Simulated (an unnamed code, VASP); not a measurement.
# GaP in two plane-wave programs

Aim: how closely do two programs agree when they are given the same cell, functional and k mesh? The cell is taken from a series of runs on this material, whose earlier steps may have relaxed, scaled, displaced or heated it; both programs get it as it stands.

Program: the unnamed code. Level of theory: plane waves, with VASP 6.6.1 beside it; LDA. Results are calculated unless marked as measured.

**1. The structure**

Symmetry: P6_3mc, No. 186, hexagonal system. The conventional cell has a = 3.797 Å, b = 3.797 Å, c = 6.261 Å, α = 90.00°, β = 90.00°, γ = 120.00°. Ga has 4 P at 2.33 to 2.34 Å nearest. Nearest to P lie 4 Ga at 2.33 to 2.34 Å. Farther neighbours are not listed.

**2. VASP: relaxation of cell and atoms, LDA**

The relaxed volume is the usual yardstick between codes: in a stiff, nearly cubic crystal its relative difference is about their pressure difference at one cell divided by the bulk modulus.

Lines of VASP's logs that name or quote its potential files are left out.

File INCAR:

```
SYSTEM = GaP
PREC = Accurate
ENCUT = 500
EDIFF = 1E-07
NELM = 120
ISMEAR = 0
SIGMA = 0.01
LREAL = .FALSE.
ALGO = Normal
GGA = CA
NBANDS = 24
LORBIT = 11
LWAVE = .FALSE.
LCHARG = .FALSE.
ISIF = 3
IBRION = 2
NSW = 80
EDIFFG = -0.005
LASPH = .TRUE.
GGA_COMPAT = .FALSE.
NELMIN = 4
EFERMI = MIDGAP
KPAR = 2
```

File POSCAR:

```
GaP
1.0
    3.7965860000      0.0000000000      0.0000000000
   -1.8982930000      3.2879400000      0.0000000000
    0.0000000000      0.0000000000      6.2614480000
Ga P
2 2
Direct
    0.6666666667      0.3333333333      0.5001097190
    0.3333333333      0.6666666667      0.0001097190
    0.6666666667      0.3333333333      0.8738903525
    0.3333333333      0.6666666667      0.3738903525
```

File KPOINTS:

```
Automatic mesh
0
Gamma
9 9 4
0 0 0
```

The projector-augmented-wave data sets are Ga_d and P (LDA family, release 64).

Run with:

```sh
> mpirun -np 2 vasp_std
```

Numbers of over 12 decimals in the logs are rounded to 6 here.

Log:

```text
[banner, memory and clock lines left out]
running    2 mpi-ranks, on    1 nodes
 distrk:  each k-point on    1 cores,    2 groups
 distr:  one band on    1 cores,    1 groups

 POSCAR found type information on POSCAR GaP
 POSCAR found :  2 types and       4 ions
 LDA part: xc-table for (Slater(with rela. corr.)+CA(PZ))
 , standard interpolation
 POSCAR, INCAR and KPOINTS ok, starting setup
 FFT: planning ... GRIDC
 FFT: planning ... GRID_SOFT
 FFT: planning ... GRID
 WAVECAR not read
 entering main loop
       N       E                     dE             d eps       ncg     rms          rms(c)
DAV:   1     0.243485465440E+03    0.24349E+03   -0.17335E+04  1736   0.221E+03
DAV:   2     0.610682650622E+01   -0.23738E+03   -0.23055E+03  1888   0.475E+02
DAV:   3    -0.207524177737E+02   -0.26859E+02   -0.26508E+02  2144   0.124E+02
DAV:   4    -0.215284735870E+02   -0.77606E+00   -0.77530E+00  2232   0.233E+01
DAV:   5    -0.215462401118E+02   -0.17767E-01   -0.17764E-01  2296   0.308E+00    0.640E+00
DAV:   6    -0.209777261361E+02    0.56851E+00   -0.99127E-01  2512   0.143E+01    0.389E+00
DAV:   7    -0.208783777480E+02    0.99348E-01   -0.42662E-01  2096   0.354E+00    0.141E+00
DAV:   8    -0.208713968752E+02    0.69809E-02   -0.69055E-02  2208   0.340E+00    0.242E-01
DAV:   9    -0.208707850530E+02    0.61182E-03   -0.93370E-03  2224   0.182E+00    0.788E-02
DAV:  10    -0.208707258125E+02    0.59240E-04   -0.10559E-03  2392   0.402E-01    0.327E-02
DAV:  11    -0.208707560520E+02   -0.30239E-04   -0.17827E-04  2728   0.134E-01    0.286E-02
DAV:  12    -0.208707492027E+02    0.68493E-05   -0.27010E-05  2112   0.533E-02    0.225E-02
DAV:  13    -0.208707493249E+02   -0.12220E-06   -0.12223E-06  2472   0.755E-03    0.230E-02
DAV:  14    -0.208707473785E+02    0.19464E-05   -0.25919E-05  2288   0.437E-02    0.297E-02
DAV:  15    -0.208707464575E+02    0.92101E-06   -0.30867E-06  1872   0.106E-02    0.978E-03
DAV:  16    -0.208707464156E+02    0.41895E-07   -0.22090E-07  1744   0.260E-03
   1 F= -.20870746E+02 E0= -.20870746E+02  d E =-.208707E+02
 curvature:   0.00 expect dE= 0.000E+00 dE for cont linesearch  0.000E+00
 trial: gam= 0.00000 g(F)=  0.586E-06 g(S)=  0.557E-03 ort = 0.000E+00 (trialstep = 0.100E+01)
 search vector abs. value=  0.558E-03
 bond charge predicted
       N       E                     dE             d eps       ncg     rms          rms(c)
DAV:   1    -0.208769749889E+02   -0.62285E-02   -0.84235E-02  2272   0.480E+00    0.453E-01
DAV:   2    -0.208722878225E+02    0.46872E-02   -0.10788E-02  2304   0.186E+00    0.213E-01
DAV:   3    -0.208710113025E+02    0.12765E-02   -0.17635E-03  2432   0.665E-01    0.401E-02
DAV:   4    -0.208709112111E+02    0.10009E-03   -0.21405E-04  2048   0.177E-01    0.168E-02
DAV:   5    -0.208708920532E+02    0.19158E-04   -0.15721E-05  2376   0.429E-02    0.391E-03
DAV:   6    -0.208708914293E+02    0.62389E-06   -0.20697E-06  2328   0.173E-02    0.982E-04
DAV:   7    -0.208708914188E+02    0.10510E-07   -0.17433E-07  1200   0.601E-03
   2 F= -.20870891E+02 E0= -.20870891E+02  d E =-.145003E-03
 trial-energy change:   -0.000145  1 .order   -0.000141   -0.000558    0.000275
 step:   0.6755(harm=  0.6694)  dis= 0.00006  next Energy=   -20.870936 (dE=-0.190E-03)
 bond charge predicted
       N       E                     dE             d eps       ncg     rms          rms(c)
DAV:   1    -0.208715840969E+02   -0.69267E-03   -0.88408E-03  2272   0.154E+00    0.148E-01
DAV:   2    -0.208710878909E+02    0.49621E-03   -0.11487E-03  2304   0.618E-01    0.690E-02
DAV:   3    -0.208709544253E+02    0.13347E-03   -0.18075E-04  2440   0.212E-01    0.133E-02
DAV:   4    -0.208709438021E+02    0.10623E-04   -0.22135E-05  2024   0.564E-02    0.544E-03
DAV:   5    -0.208709418455E+02    0.19566E-05   -0.15976E-06  2352   0.137E-02    0.117E-03
DAV:   6    -0.208709417840E+02    0.61555E-07   -0.18927E-07  1288   0.562E-03
   3 F= -.20870942E+02 E0= -.20870942E+02  d E =-.195368E-03
 curvature:  -0.33 expect dE=-0.103E-06 dE for cont linesearch -0.856E-07
 trial: gam=-0.02086 g(F)=  0.200E-07 g(S)=  0.288E-06 ort = 0.119E-04 (trialstep = 0.935E+00)
 search vector abs. value=  0.524E-07
 reached required accuracy - stopping structural energy minimisation
```

Hardware: 2 MPI ranks of Intel Xeon Platinum 8375C at 2.90GHz (Ice Lake), shared host.

OUTCAR, selected parts (step 2):

```text
ion  position               nearest neighbor table
   1  0.667  0.333  0.500-   4 2.33   4 2.33   4 2.33   3 2.34
   2  0.333  0.667  0.000-   3 2.33   3 2.33   3 2.33   4 2.34
   3  0.667  0.333  0.874-   2 2.33   2 2.33   2 2.33   1 2.34
   4  0.333  0.667  0.374-   1 2.33   1 2.33   1 2.33   2 2.34

  LATTYP: Found a hexagonal cell.
 ALAT       =     3.7965860000
 C/A-ratio  =     1.6492311777

 Subroutine GETGRP returns: Found 12 space group operations
 (whereof  6 operations were pure point group operations)

The static configuration has the point symmetry C_3v.
 The point group associated with its full space group is C_6v.

 Found     36 irreducible k-points:

   k-points           NKPTS =     36   k-points in BZ     NKDIM =     36   number of bands    NBANDS=     24

   dimension x,y,z NGX =    28 NGY =   28 NGZ =   48
   dimension x,y,z NGXF=    56 NGYF=   56 NGZF=   96

   ENCUT  =  500.0 eV  36.75 Ry    6.06 a.u.   6.92  6.92 11.42*2*pi/ulx,y,z

   NELECT =      36.0000    total number of electrons

 k-points in reciprocal lattice and weights: Automatic mesh
   0.00000000  0.00000000  0.00000000       0.003
   0.11111111  0.00000000  0.00000000       0.019
   0.22222222  0.00000000  0.00000000       0.019
   0.33333333  0.00000000  0.00000000       0.019
   0.44444444  0.00000000  0.00000000       0.019
   0.11111111  0.11111111  0.00000000       0.019
   0.22222222  0.11111111  0.00000000       0.037
   0.33333333  0.11111111  0.00000000       0.037
   0.44444444  0.11111111  0.00000000       0.019
[...]
0.33333333  0.22222222  0.50000000       0.037
   0.33333333  0.33333333  0.50000000       0.006

 average (electrostatic) potential at core
       1 -66.2751       2 -66.2751       3 -84.3140       4 -84.3140

 E-fermi :   5.5976

 k-point     1 :       0.0000    0.0000    0.0000
  band No.  band energies     occupation
    ...
     14       3.6384      2.00000
     15       3.6384      2.00000
     16       4.7461      2.00000
     17       4.9485      2.00000
     18       4.9485      2.00000
     19       6.2466      0.00000
     20       6.8595      0.00000
     21       8.4760      0.00000
     22       8.4760      0.00000
     23       8.8723      0.00000
    ...

 k-point     2 :       0.1111    0.0000    0.0000
  band No.  band energies     occupation
    ...
     14       2.5878      2.00000
     15       3.3663      2.00000
     16       3.8520      2.00000
     17       4.5711      2.00000
     18       4.7691      2.00000
     19       7.0114      0.00000
     20       7.4863      0.00000
     21       8.4153      0.00000
     22       8.7985      0.00000
     23       9.2298      0.00000
    ...

 k-point     3 :       0.2222    0.0000    0.0000
  band No.  band energies     occupation
    ...
     14       1.0787      2.00000
     15       2.1460      2.00000
     16       2.8270      2.00000
     17       4.0153      2.00000
     18       4.3488      2.00000
     19       6.9148      0.00000
     20       7.9756      0.00000
     21       9.2023      0.00000
     22       9.3682      0.00000
     23       9.4205      0.00000
    ...

  Total        0.0020491      0.0020491      0.0039335      0.0000000      0.0000000      0.0000000
  in kB        0.0418764      0.0418764      0.0803861      0.0000000      0.0000000      0.0000000
  external PRESSURE =       0.0547129 kB  Pullay stress =       0.0000000 kB

  energy-cutoff  :      500.00
  volume of cell :       78.40
      direct lattice vectors                 reciprocal lattice vectors
     3.800403014  0.000000000  0.000000000     0.263129988  0.151918166  0.000000000
    -1.900201507  3.291245632  0.000000000     0.000000000  0.303836332  0.000000000
    -0.000000000  0.000000000  6.267847050     0.000000000  0.000000000  0.159544416

 POSITION                                       TOTAL-FORCE (eV/Angst)
 -----------------------------------------------------------------------------------
      1.90020      1.09708      3.13467         0.000000     -0.000000     -0.000322
     -0.00000      2.19416      0.00074         0.000000      0.000000     -0.000322
      1.90020      1.09708      5.47735        -0.000000      0.000000      0.000322
     -0.00000      2.19416      2.34343        -0.000000     -0.000000      0.000322
 -----------------------------------------------------------------------------------
    total drift:                                0.000000      0.000000      0.000518

  FREE ENERGIE OF THE ION-ELECTRON SYSTEM (eV)
  ---------------------------------------------------
  free  energy   TOTEN  =       -20.8709417840 eV

  energy  without entropy=      -20.8709417840  energy(sigma->0) =      -20.87094178

 reached required accuracy - stopping structural energy minimisation

 total charge
# of ion       s       p       d       tot
------------------------------------------
    1        0.876   0.893  10.018  11.787
    2        0.876   0.893  10.018  11.787
    3        1.022   1.535   0.000   2.557
    4        1.022   1.535   0.000   2.557
--------------------------------------------------
tot          3.795   4.857  20.036  28.688

[... 3 further parts left out ...]
```

**3. The unnamed code: relaxation of cell and atoms, LDA**

Unnamed-code runs on norm-conserving files, of PseudoDojo where its log says so.

The same cell, functional (in two slightly different forms) and mesh now go to the unnamed code, which takes its cutoff from its data sets.

File input.yaml:

```yaml
crystal:
  lattice:
    - [3.7965856073, 0.0, 0.0]
    - [-1.8982928036, 3.2879395835, 0.0]
    - [0.0, 0.0, 6.2614483312]
  atoms:
    - { symbol: Ga, position: [0.6666666667, 0.3333333333, 0.500109708] }
    - { symbol: Ga, position: [0.3333333333, 0.6666666667, 0.000109708] }
    - { symbol: P, position: [0.6666666667, 0.3333333333, 0.873890292] }
    - { symbol: P, position: [0.3333333333, 0.6666666667, 0.373890292] }
kpoints:
  mp_grid: { grid: [9, 9, 4] }
hamiltonian:
  xc: lda
  pseudopotentials: { kind: nc, accuracy: standard }
scf:
  occupations: { method: fixed }
output:
  forces: true
  stress: true
  eigenvalues: true
relax:
  adjacent_minimum: "off"
  f_tol: 0.001
  max_steps: 60
  cell: { stress_tol: 0.01 }
```

Run with:

```sh
> dft run input.yaml --threads 4 --pin off --max-ram 8192MiB --backend cpu --events-out ev --progress --plain --runs-dir out
```

Log:

```text
Engine: dft, x86_64-unknown-linux-gnu
Pseudopotentials: kind: nc
Pseudopotential: Ga, nc, valence charge 13, recommended cutoff 1088.45545 eV (normal), Ga.nc.paw (PseudoDojo's, or run here from an input of PseudoDojo's; its table is named by hamiltonian.pseudopotentials.accuracy)
Pseudopotential: P, nc, valence charge 5, recommended cutoff 653.07327 eV (normal), P.nc.paw (PseudoDojo's, or run here from an input of PseudoDojo's; its table is named by hamiltonian.pseudopotentials.accuracy)
Functional definition: SPW92
  exchange = slater_x
  correlation = pw_c
Crystal: 4 atoms, lattice volume = 78.161 Å³
Basis set: ecut = 1088.45545 eV, 6375 PW (Γ)
Bands: 22, of which v1, the nominal top of the filled ones, is band 18 counted from 1 (17 counted from 0)
Symmetry: 12 space group operations
Space group: P63mc (ITA 186), of the structure as read, at distance tolerance 4.3e-5 Å
k-points: 36 of 324 (time reversal used)
Non-local potential: Ga, projectors of the file, l = 0: 2, l = 1: 2, l = 2: 2
Non-local potential: P, projectors of the file, l = 0: 2, l = 1: 2, l = 2: 2
Initial density: superposition of atomic densities (chi_scale 0.1, normalization cell, long waves kept (reshape's long-wave potential 0.00 eV rms))
Initial wavefunctions: pseudopotential atomic-orbital guess
Functional: x = slater, c = lda
SCF iter   1: F=—  HF=-4536.471902 eV  |F-HF|=—  |Δ(HF+E_count)|=         —  Δρ=3.97e-2  dr2=1.29e0  ethr=3.10e-3  ⟨swp⟩=5.1  Hψ=3301  notcnv=0  defer=68
preconditioner: auto → Resta (q_TF=auto, 2.398 Å⁻¹)  ε∞=4.3  [insulator: Δε(μ)=1.597 eV  Ē_g=13.912 eV  n_scr=22 (ndim 8)  ℏωp=25.2 eV  f_vac=0.000  ε∞_Penn≈4.3]
SCF iter   2: F=—  HF=-4536.179624 eV  |F-HF|=—  |Δ(HF+E_count)|=   2.92e-1  Δρ=2.24e-2  dr2=3.79e-1  ethr=3.10e-3  ⟨swp⟩=1.3  Hψ=1096  notcnv=0  defer=65
SCF iter   3: F=—  HF=-4536.068819 eV  |F-HF|=—  |Δ(HF+E_count)|=   1.11e-1  Δρ=2.56e-3  dr2=8.04e-3  ethr=1.05e-3  ⟨swp⟩=2.1  Hψ=1060  notcnv=0  defer=70
SCF iter   4: F=—  HF=-4536.069299 eV  |F-HF|=—  |Δ(HF+E_count)|=   4.79e-4  Δρ=8.97e-4  dr2=6.18e-4  ethr=2.23e-5  ⟨swp⟩=2.4  Hψ=1163  notcnv=0  defer=70
SCF iter   5: F=—  HF=-4536.069515 eV  |F-HF|=—  |Δ(HF+E_count)|=   2.16e-4  Δρ=1.86e-4  dr2=1.70e-5  ethr=1.72e-6  ⟨swp⟩=2.5  Hψ=1263  notcnv=0  defer=70
SCF iter   6: F=—  HF=-4536.069624 eV  |F-HF|=—  |Δ(HF+E_count)|=   1.09e-4  Δρ=8.69e-5  dr2=2.61e-6  ethr=4.71e-8  ⟨swp⟩=2.0  Hψ=1440  notcnv=0  defer=18
SCF iter   7: F=—  HF=-4536.069623 eV  |F-HF|=—  |Δ(HF+E_count)|=   7.72e-7  Δρ=1.99e-5  dr2=2.02e-7  ethr=7.26e-9  ⟨swp⟩=2.0  Hψ=1152  notcnv=0  defer=17
SCF iter   8: F=-4536.069623 eV  HF=-4536.069623 eV  |F-HF|=1.13e-9  |Δ(HF+E_count)|=   3.98e-8  Δρ=1.94e-6  dr2=2.92e-9  ethr=2.78e-10  ⟨swp⟩=8.4  Hψ=4488  notcnv=0
SCF 1 converged in 8 iterations: F = -4536.069623 eV  dr2 = 2.92e-9
relax step   1: F+E_penalty+E_count = -4536.06962317 eV  Δ(F+E_penalty+E_count) = +0.000e0 eV  max|allowed force component| = 2.460e-4 eV/Å  Δτ_max = 0.0000 Å  P = -0.018 GPa  Ω = 78.161 Å³  (8 SCF iters, dr2 threshold 1.00e-7 eV, accepted)
[...]
relax step   2: F+E_penalty+E_count = -4536.06962618 eV  Δ(F+E_penalty+E_count) = -3.015e-6 eV  max|allowed force component| = 2.367e-4 eV/Å  Δτ_max = 0.0001 Å  P = -0.006 GPa  Ω = 78.150 Å³  energy of the carried Pulay correction = +2.053e-6 eV  (3 SCF iters, dr2 threshold 1.19e-9 eV, accepted)
[...]
relax step   3: F+E_penalty+E_count = -4536.06962412 eV  Δ(F+E_penalty+E_count) = +2.065e-6 eV  max|allowed force component| = 2.372e-4 eV/Å  Δτ_max = 0.0000 Å  P = -0.006 GPa  Ω = 78.150 Å³  stress off target by 7.93e-3 GPa  SCF on the basis re-selected at this cell (its energy is not comparable with the rows above)  (5 SCF iters)
basis re-selected at this cell: Δ(F+E_penalty+E_count) = +2.065e-6 eV, ΔP = -0.000 GPa vs the last step (what re-selecting the basis moved, of the pressure what is left beyond the Pulay correction that the steps carried, after the strain that the cell walked since its last selection, with what the two solves' SCF thresholds leave and, on support functions, any second-order correction that the steps lacked; it is no m [...]
SCF converged after 5 iterations
Free energy (F): -4536.069624 eV
Harris-Foulkes:  -4536.069624 eV  (|F-HF|=1.82e-12)
Internal energy: -4536.069624 eV  (E = F + TS)
E sigma→0 (E₀):  -4536.069624 eV
Fermi energy:    7.937535 eV
--- Per-component energies (eV) ---
  E_band       = -96.672935
  E_kinetic    = 3542.194284
  E_local      = -3587.643016  (includes V_loc(G=0)·N_el)
  E_nonlocal   = -2010.455669
  E_hartree    = 1406.524939
  E_xc         = -1232.844017
  E_vxc        = -853.818453  (∫ρ·V_xc dr)
  E_ewald      = -2653.846145
  E_smearing   = -0.000000  (= −TS)
  E_closure    = -0.000000  (closes the sum)
  Σ components = -4536.069624   (vs F -4536.069624, Δ=0.00e0)
--- Forces (eV/Å), atoms counted from 1 ---
  atom   1  Ga    -0.00000000     0.00000000    -0.00023727
  atom   2  Ga     0.00000000    -0.00000000    -0.00023727
  atom   3  P      0.00000000     0.00000000     0.00023721
  atom   4  P      0.00000000    -0.00000000     0.00023721
  max |Σ_I F_I| component: 1.18e-7 eV/Å
--- Stress (GPa, compression-positive) ---
       -0.004628       0.000000      -0.000000
        0.000000      -0.004628       0.000000
       -0.000000       0.000000      -0.007934
  P = ⅓ Tr σ = -0.0057 GPa (-0.057 kbar)
--- Band table (eV; the first three rows and the last of 36) ---
  k-point 0: bands = [... 14 lower, 6.6239, 7.7346, 7.9375, 7.9375, 9.2330, 9.8406, 11.4690, 11.4690]
  k-point 1: bands = [... 14 lower, 6.7776, 6.7776, 7.6908, 7.6908, 9.4381, 10.6775, 11.6907, 11.6907]
  k-point 2: bands = [... 14 lower, 7.1909, 7.1909, 7.1909, 7.1909, 10.0273, 10.0273, 12.2673, 12.2673]
  k-point 35: bands = [... 14 lower, 3.7292, 3.7292, 6.0915, 6.0915, 10.3166, 10.3166, 12.5887, 12.5887]
--- Relaxed structure (2 steps of the walk, 2 accepted, 1 SCFs on fresh bases) ---
  F+E_penalty+E_count = -4536.06962412 eV   max|allowed force component| = 2.372e-4 eV/Å   (the final SCF, on the basis selected at the relaxed cell)
  cell:  # Å, volume = 78.1503 Å³
    - [3.796264, -2.886496608527736e-11, 0]
    - [-1.898132, 3.287661, 0]
    - [0.0, 0.0, 6.261628]
  atoms:
    - { symbol: Ga, position: [0.666667, 0.333333, 0.500122] }
    - { symbol: Ga, position: [0.333333, 0.666667, 0.000121672] }
    - { symbol: P, position: [0.666667, 0.333333, 0.873878] }
    - { symbol: P, position: [0.333333, 0.666667, 0.373878] }
```

It took 24 s on 4 threads of AMD EPYC (Zen 3), shared host; peak memory 0.59 GiB.

**4. Side by side**

Known differences besides the potentials themselves: the two LDA forms differ slightly; fixed occupations in the unnamed code, narrow Gaussian smearing in VASP; the cutoff is 1088.46 eV in the unnamed code and 500 eV in VASP; VASP's log shows a relativistic correction to its local exchange, the unnamed code's none; the unnamed code adds a Pulay correction to the stress that steers its cell, VASP none. Total energies have different zeros and are not compared.

Both answers:

```csv
quantity,unnamed code,VASP,difference
volume (Å³),78.15,78.40,-0.32 %
"edge a after relaxation, in the typed setting (Å)",3.796,3.800,-0.11 %
"edge c after relaxation, in the typed setting (Å)",6.262,6.268,-0.10 %
```

(Continued in part 2 of 2.)

[Lines on the potential files, build, host, timing and source positions are cut from VASP's logs without a mark.]

[Logs are printed without paths, hosts, clocks, repeated set-up lines and the standing remarks that a program may print on its own settings, such as how far it seeks lower states.]

[Hosts, paths, dates, database ids (printed as entryN), source tags and the programs' standing remarks are cut or masked in the printed files.]

[VASP runs that did not converge can be left out without a line of their own.]
